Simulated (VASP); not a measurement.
# NaBF4 (Cmcm) in VASP: single point with LDA

Aim: the single point of NaBF4 with LDA.

All numbers are computed with VASP 6.6.1; they aren't measurements. Logs are shortened: lines on timing, memory, paths and dates and some standing lists are left out, and cuts for length are marked.

## Step 1: The cell of the first run

It takes space group Cmcm (No. 63, orthorhombic). The conventional cell has a = 6.611 Å, b = 5.924 Å, c = 6.634 Å, α = 90.00°, β = 90.00°, γ = 90.00°. Na (site symmetry m2m) has 8 F at 2.23 to 2.44 Å and 2 B at 2.95 to 2.97 Å within 3.0 Å. B (site symmetry m2m) has 4 F at 1.39 Å within 1.9 Å. F (site symmetry m) has 1 B at 1.39 Å within 1.9 Å. Within 1.9 Å of F (site symmetry m) lie 1 B at 1.39 Å.

## Step 2: Single point, LDA

INCAR

```
PREC = Accurate
ENCUT = 520
EDIFF = 1E-6
ISMEAR = -1
SIGMA = 0.01
LREAL = F
LASPH = T
NELM = 80
ALGO = Normal
ISIF = 2
LWAVE = F
LCHARG = T
LELF = T
LVHAR = T
NBANDS = 50
```

KPOINTS

```
regular mesh
0
Gamma
  6 6 4
```

POSCAR

```
NaBF4
1.0
    3.3052687564     -2.9620751771      0.0000000000
    3.3052687564      2.9620751771      0.0000000000
    0.0000000000      0.0000000000      6.6342813455
Na B F
2 2 8
Direct
    0.6458579262      0.3541420738      0.2500000000
    0.3541420738      0.6458579262      0.7500000000
    0.1479893002      0.8520106998      0.2500000000
    0.8520106998      0.1479893002      0.7500000000
    0.2865081709      0.7134918291      0.4199848486
    0.7134918291      0.2865081709      0.9199848486
    0.2865081709      0.7134918291      0.0800151514
    0.7134918291      0.2865081709      0.5800151514
    0.1605790586      0.1814373061      0.7500000000
    0.8394209414      0.8185626939      0.2500000000
    0.8185626939      0.8394209414      0.7500000000
    0.1814373061      0.1605790586      0.2500000000
```

Potentials or basis: VASP PAW LDA potentials, release 64 (Na_pv, B, F).

Run with:

```bash
$ cat potpaw_LDA.64/Na_pv/POTCAR potpaw_LDA.64/B/POTCAR potpaw_LDA.64/F/POTCAR > POTCAR
$ mpirun -np 1 vasp_std > vasp.out
```

OUTCAR:

```text
PREC = Accurate
   ENCUT = 520
   EDIFF = 1E-6
   ISMEAR = -1
   LREAL = F
   LASPH = T
   NELM = 80
   ISIF = 2

 ion  position               nearest neighbor table
   1  0.646  0.354  0.250-   6 2.23   8 2.23  10 2.32  12 2.32
   2  0.354  0.646  0.750-   5 2.23   7 2.23   9 2.32  11 2.32
   3  0.148  0.852  0.250-  10 1.39  12 1.39   5 1.39   7 1.39
   4  0.852  0.148  0.750-   9 1.39  11 1.39   6 1.39   8 1.39
   5  0.287  0.713  0.420-   3 1.39   2 2.23
   6  0.713  0.287  0.920-   4 1.39   1 2.23
   7  0.287  0.713  0.080-   3 1.39   2 2.23
   8  0.713  0.287  0.580-   4 1.39   1 2.23
   9  0.161  0.181  0.750-   4 1.39   2 2.32
  10  0.839  0.819  0.250-   3 1.39   1 2.32
  11  0.819  0.839  0.750-   4 1.39   2 2.32
  12  0.181  0.161  0.250-   3 1.39   1 2.32

  LATTYP: Found a base centered orthorhombic cell.
 ALAT       =     5.9241503542
 B/A-ratio  =     1.1158625486
 C/A-ratio  =     1.1198705213

  Lattice vectors:

 A1 = (  -3.3052687564,  -2.9620751771,   0.0000000000)
 A2 = (   3.3052687564,  -2.9620751771,   0.0000000000)
 A3 = (   0.0000000000,   0.0000000000,   6.6342813455)

Analysis of symmetry for initial positions (statically):
=====================================================================
 Subroutine PRICEL returns:
 Original cell was already a primitive cell.

 Routine SETGRP: Setting up the symmetry group for a
 base centered orthorhombic supercell.

 Subroutine GETGRP returns: Found  8 space group operations
 (whereof  4 operations were pure point group operations)
 out of a pool of  8 trial point group operations.

The static configuration has the point symmetry C_2h.
 The point group associated with its full space group is D_2h.

Analysis of symmetry for dynamics (positions and initial velocities):
=====================================================================
 Subroutine PRICEL returns:
 Original cell was already a primitive cell.

 Routine SETGRP: Setting up the symmetry group for a
 base centered orthorhombic supercell.

 Subroutine GETGRP returns: Found  8 space group operations
 (whereof  4 operations were pure point group operations)
 out of a pool of  8 trial point group operations.

The dynamic configuration has the point symmetry C_2h.
 The point group associated with its full space group is D_2h.

[... 126 lines left out ...]
   POTIM  = 0.5000    time-step for ionic-motion
   TEBEG  =    0.0;   TEEND  =   0.0 temperature during run
   PSTRESS=    0.0 pullay stress
   NELECT =      76.0000    total number of electrons
   NUPDOWN=      -1.0000    fix difference up-down
   EMIN   =  10.00;   EMAX   =-10.00  energy-range for DOS
   EFERMI =   0.00;   METHOD = LEGACY
   ISMEAR =    -1;   SIGMA  =   0.01  broadening in eV -4-tet -1-fermi 0-gaus
   EFERMI_NEDOS =   21; number of points for ismear=-14 and -15
   IALGO  =     38    algorithm
   IMIX   =      4    mixing-type and parameters
     AMIX     =   0.40;   BMIX     =  1.00
     AMIX_MAG =   1.60;   BMIX_MAG =  1.00
  volume/ion in A,a.u.               =      10.83        73.05
  Fermi-wavevector in a.u.,A,eV,Ry     =   1.369211  2.587434 25.507378  1.874739
  Thomas-Fermi vector in A             =   2.495107
   LORBIT       =      0    0 simple, 1 ext, 2 COOP (PROOUT), +10 PAW based schemes
   GGA     = CA    functional components
   LHFCALC =     F    Hartree Fock is set to
   AEXX    =    0.0000 exact exchange contribution
   IVDW    =     0    specifies the selected vdW correction
   LEPSILON=     F    determine dielectric tensor
   LRPA    =     F    only Hartree local field effects (RPA)
 non-spin polarized calculation
  energy-cutoff  :      520.00
  volume of cell :      129.91
 maximum number of plane-waves:      3532
 NGX is ok and might be reduce to    36
   NGX = 17   NGY = 17   NGZ = 25

 number of electron      75.9999962 magnetization

 Free energy of the ion-electron system (eV)
  ---------------------------------------------------
  ext. energy  EPLUGINS =         0.00000000
  ---------------------------------------------------
  free energy    TOTEN  =       -72.11016722 eV

  energy without entropy =      -72.11016722  energy(sigma->0) =      -72.11016722

 E-fermi :  -2.5745     XC(G=0): -10.0533

 val. band max:       -2.8988632841   @ k =   0.5000   0.5000   0.0000
 cond. band min:       5.2552700737   @ k =   0.0000   0.0000   0.0000
 fundamental gap:      8.1541333578
 Fermi energy:        -2.5744501114

 k-point     1 :       0.0000    0.0000    0.0000
  band No.  band energies     occupation
      1     -25.0306      2.00000
      2     -24.8528      2.00000
      3     -23.4260      2.00000
      4     -23.3325      2.00000
      5     -23.2712      2.00000
      6     -23.2534      2.00000
[... 1261 lines left out ...]
     49      12.4119      0.00000
     50      12.9773      0.00000

 [... further k-points ...]

------------------------ aborting loop because EDIFF is reached ----------------------------------------

  FORCE on cell =-STRESS in cart. coord.  units (eV):
  Direction    XX          YY          ZZ          XY          YZ          ZX
  --------------------------------------------------------------------------------------
  -------------------------------------------------------------------------------------
  Total        0.4749999      0.5418781      0.4020080      0.0000000      0.0000000      0.0000000
  in kB        5.8583780      6.6832154      4.9581368      0.0000000      0.0000000      0.0000000
  external PRESSURE =       5.8332434 kB  Pullay stress =       0.0000000 kB

 VOLUME and BASIS-vectors are now :
 -----------------------------------------------------------------------------
  energy-cutoff  :      520.00
  volume of cell :      129.91
      direct lattice vectors                 reciprocal lattice vectors
     3.305268756 -2.962075177  0.000000000     0.151273629 -0.168800577  0.000000000
     3.305268756  2.962075177  0.000000000     0.151273629  0.168800577  0.000000000
     0.000000000  0.000000000  6.634281345     0.000000000  0.000000000  0.150732227

 POSITION                                       TOTAL-FORCE (eV/Angst)
 -----------------------------------------------------------------------------------
      3.30527     -0.86408      1.65857        -0.000000      0.008834      0.000000
      3.30527      0.86408      4.97571        -0.000000     -0.008834      0.000000
      3.30527      2.08536      1.65857        -0.000000     -0.016254      0.000000
      3.30527     -2.08536      4.97571        -0.000000      0.016254      0.000000
      3.30527      1.26476      2.78630        -0.000000     -0.113570      0.170520
      3.30527     -1.26476      6.10344        -0.000000      0.113570      0.170520
      3.30527      1.26476      0.53084        -0.000000     -0.113570     -0.170520
      3.30527     -1.26476      3.84798        -0.000000      0.113570     -0.170520
      1.13046      0.06178      4.97571         0.176707     -0.125059      0.000000
      5.48008     -0.06178      1.65857        -0.176707      0.125059      0.000000
      5.48008      0.06178      4.97571        -0.176707     -0.125059      0.000000
      1.13046     -0.06178      1.65857         0.176707      0.125059      0.000000
 -----------------------------------------------------------------------------------
    total drift:                                0.000000     -0.000000     -0.000000

  FREE ENERGIE OF THE ION-ELECTRON SYSTEM (eV)
  ---------------------------------------------------
  free  energy   TOTEN  =       -72.1101672185 eV

  energy  without entropy=      -72.1101672185  energy(sigma->0) =      -72.11016722
```

OSZICAR:

```text
N       E                     dE             d eps       ncg     rms          rms(c)
DAV:   1     0.879581700723E+03    0.87958E+03   -0.41185E+04  3908   0.169E+03
DAV:   2     0.217496485143E+02   -0.85783E+03   -0.81363E+03  4310   0.467E+02
DAV:   3    -0.726925635545E+02   -0.94442E+02   -0.93608E+02  4310   0.169E+02
DAV:   4    -0.755340931426E+02   -0.28415E+01   -0.28309E+01  4782   0.318E+01
DAV:   5    -0.755899901500E+02   -0.55897E-01   -0.55845E-01  4784   0.461E+00    0.125E+01
DAV:   6    -0.722495397848E+02    0.33405E+01   -0.11349E+01  4832   0.173E+01    0.461E+00
DAV:   7    -0.721535120813E+02    0.96028E-01   -0.32915E-01  4760   0.303E+00    0.268E+00
DAV:   8    -0.721113049243E+02    0.42207E-01   -0.79160E-02  5824   0.181E+00    0.287E-01
DAV:   9    -0.721101304564E+02    0.11745E-02   -0.79908E-03  4784   0.502E-01    0.125E-01
DAV:  10    -0.721101694354E+02   -0.38979E-04   -0.92039E-04  4976   0.146E-01    0.335E-02
DAV:  11    -0.721101636472E+02    0.57882E-05   -0.72966E-05  4544   0.526E-02    0.105E-02
DAV:  12    -0.721101672663E+02   -0.36191E-05   -0.84591E-06  4736   0.171E-02    0.339E-03
DAV:  13    -0.721101672185E+02    0.47801E-07   -0.11510E-06  3120   0.985E-03
   1 F= -.72110167E+02 E0= -.72110167E+02  d E =-.640609E-16
```

stdout:

```text
POSCAR found type information on POSCAR NaB F
 POSCAR found :  3 types and      12 ions
 scaLAPACK will be used
 LDA part: xc-table for (Slater(with rela. corr.)+CA(PZ))
 , standard interpolation
 POSCAR, INCAR and KPOINTS ok, starting setup
 FFT: planning ... GRIDC
 FFT: planning ... GRID_SOFT
 FFT: planning ... GRID
 WAVECAR not read
 entering main loop
```

It took 2.7 min on 1 thread of Intel Xeon Platinum 8488C (Sapphire Rapids), shared host; peak memory 0.32 GiB.

Results:

| Property | Result |
| --- | --- |
| Free energy | -72.1102 eV |
| Pressure | 0.6 GPa |
| Largest force | 0.216 eV/Å |
| Band gap on the k mesh | 8.15 eV (least direct gap 8.47 eV) |

Forces on the atoms (eV/Å):
```
Na   0.000  0.009  0.000
Na   0.000 -0.009  0.000
B    0.000 -0.016  0.000
B    0.000  0.016  0.000
F    0.000 -0.114  0.171
F    0.000  0.114  0.171
F    0.000 -0.114 -0.171
F    0.000  0.114 -0.171
F    0.177 -0.125  0.000
F   -0.177  0.125  0.000
F   -0.177 -0.125  0.000
F    0.177  0.125  0.000
```

Stress tensor (GPa, compression positive):
```
0.59 0.00 0.00
0.00 0.67 0.00
0.00 0.00 0.50
```

A k mesh can miss the band edges.
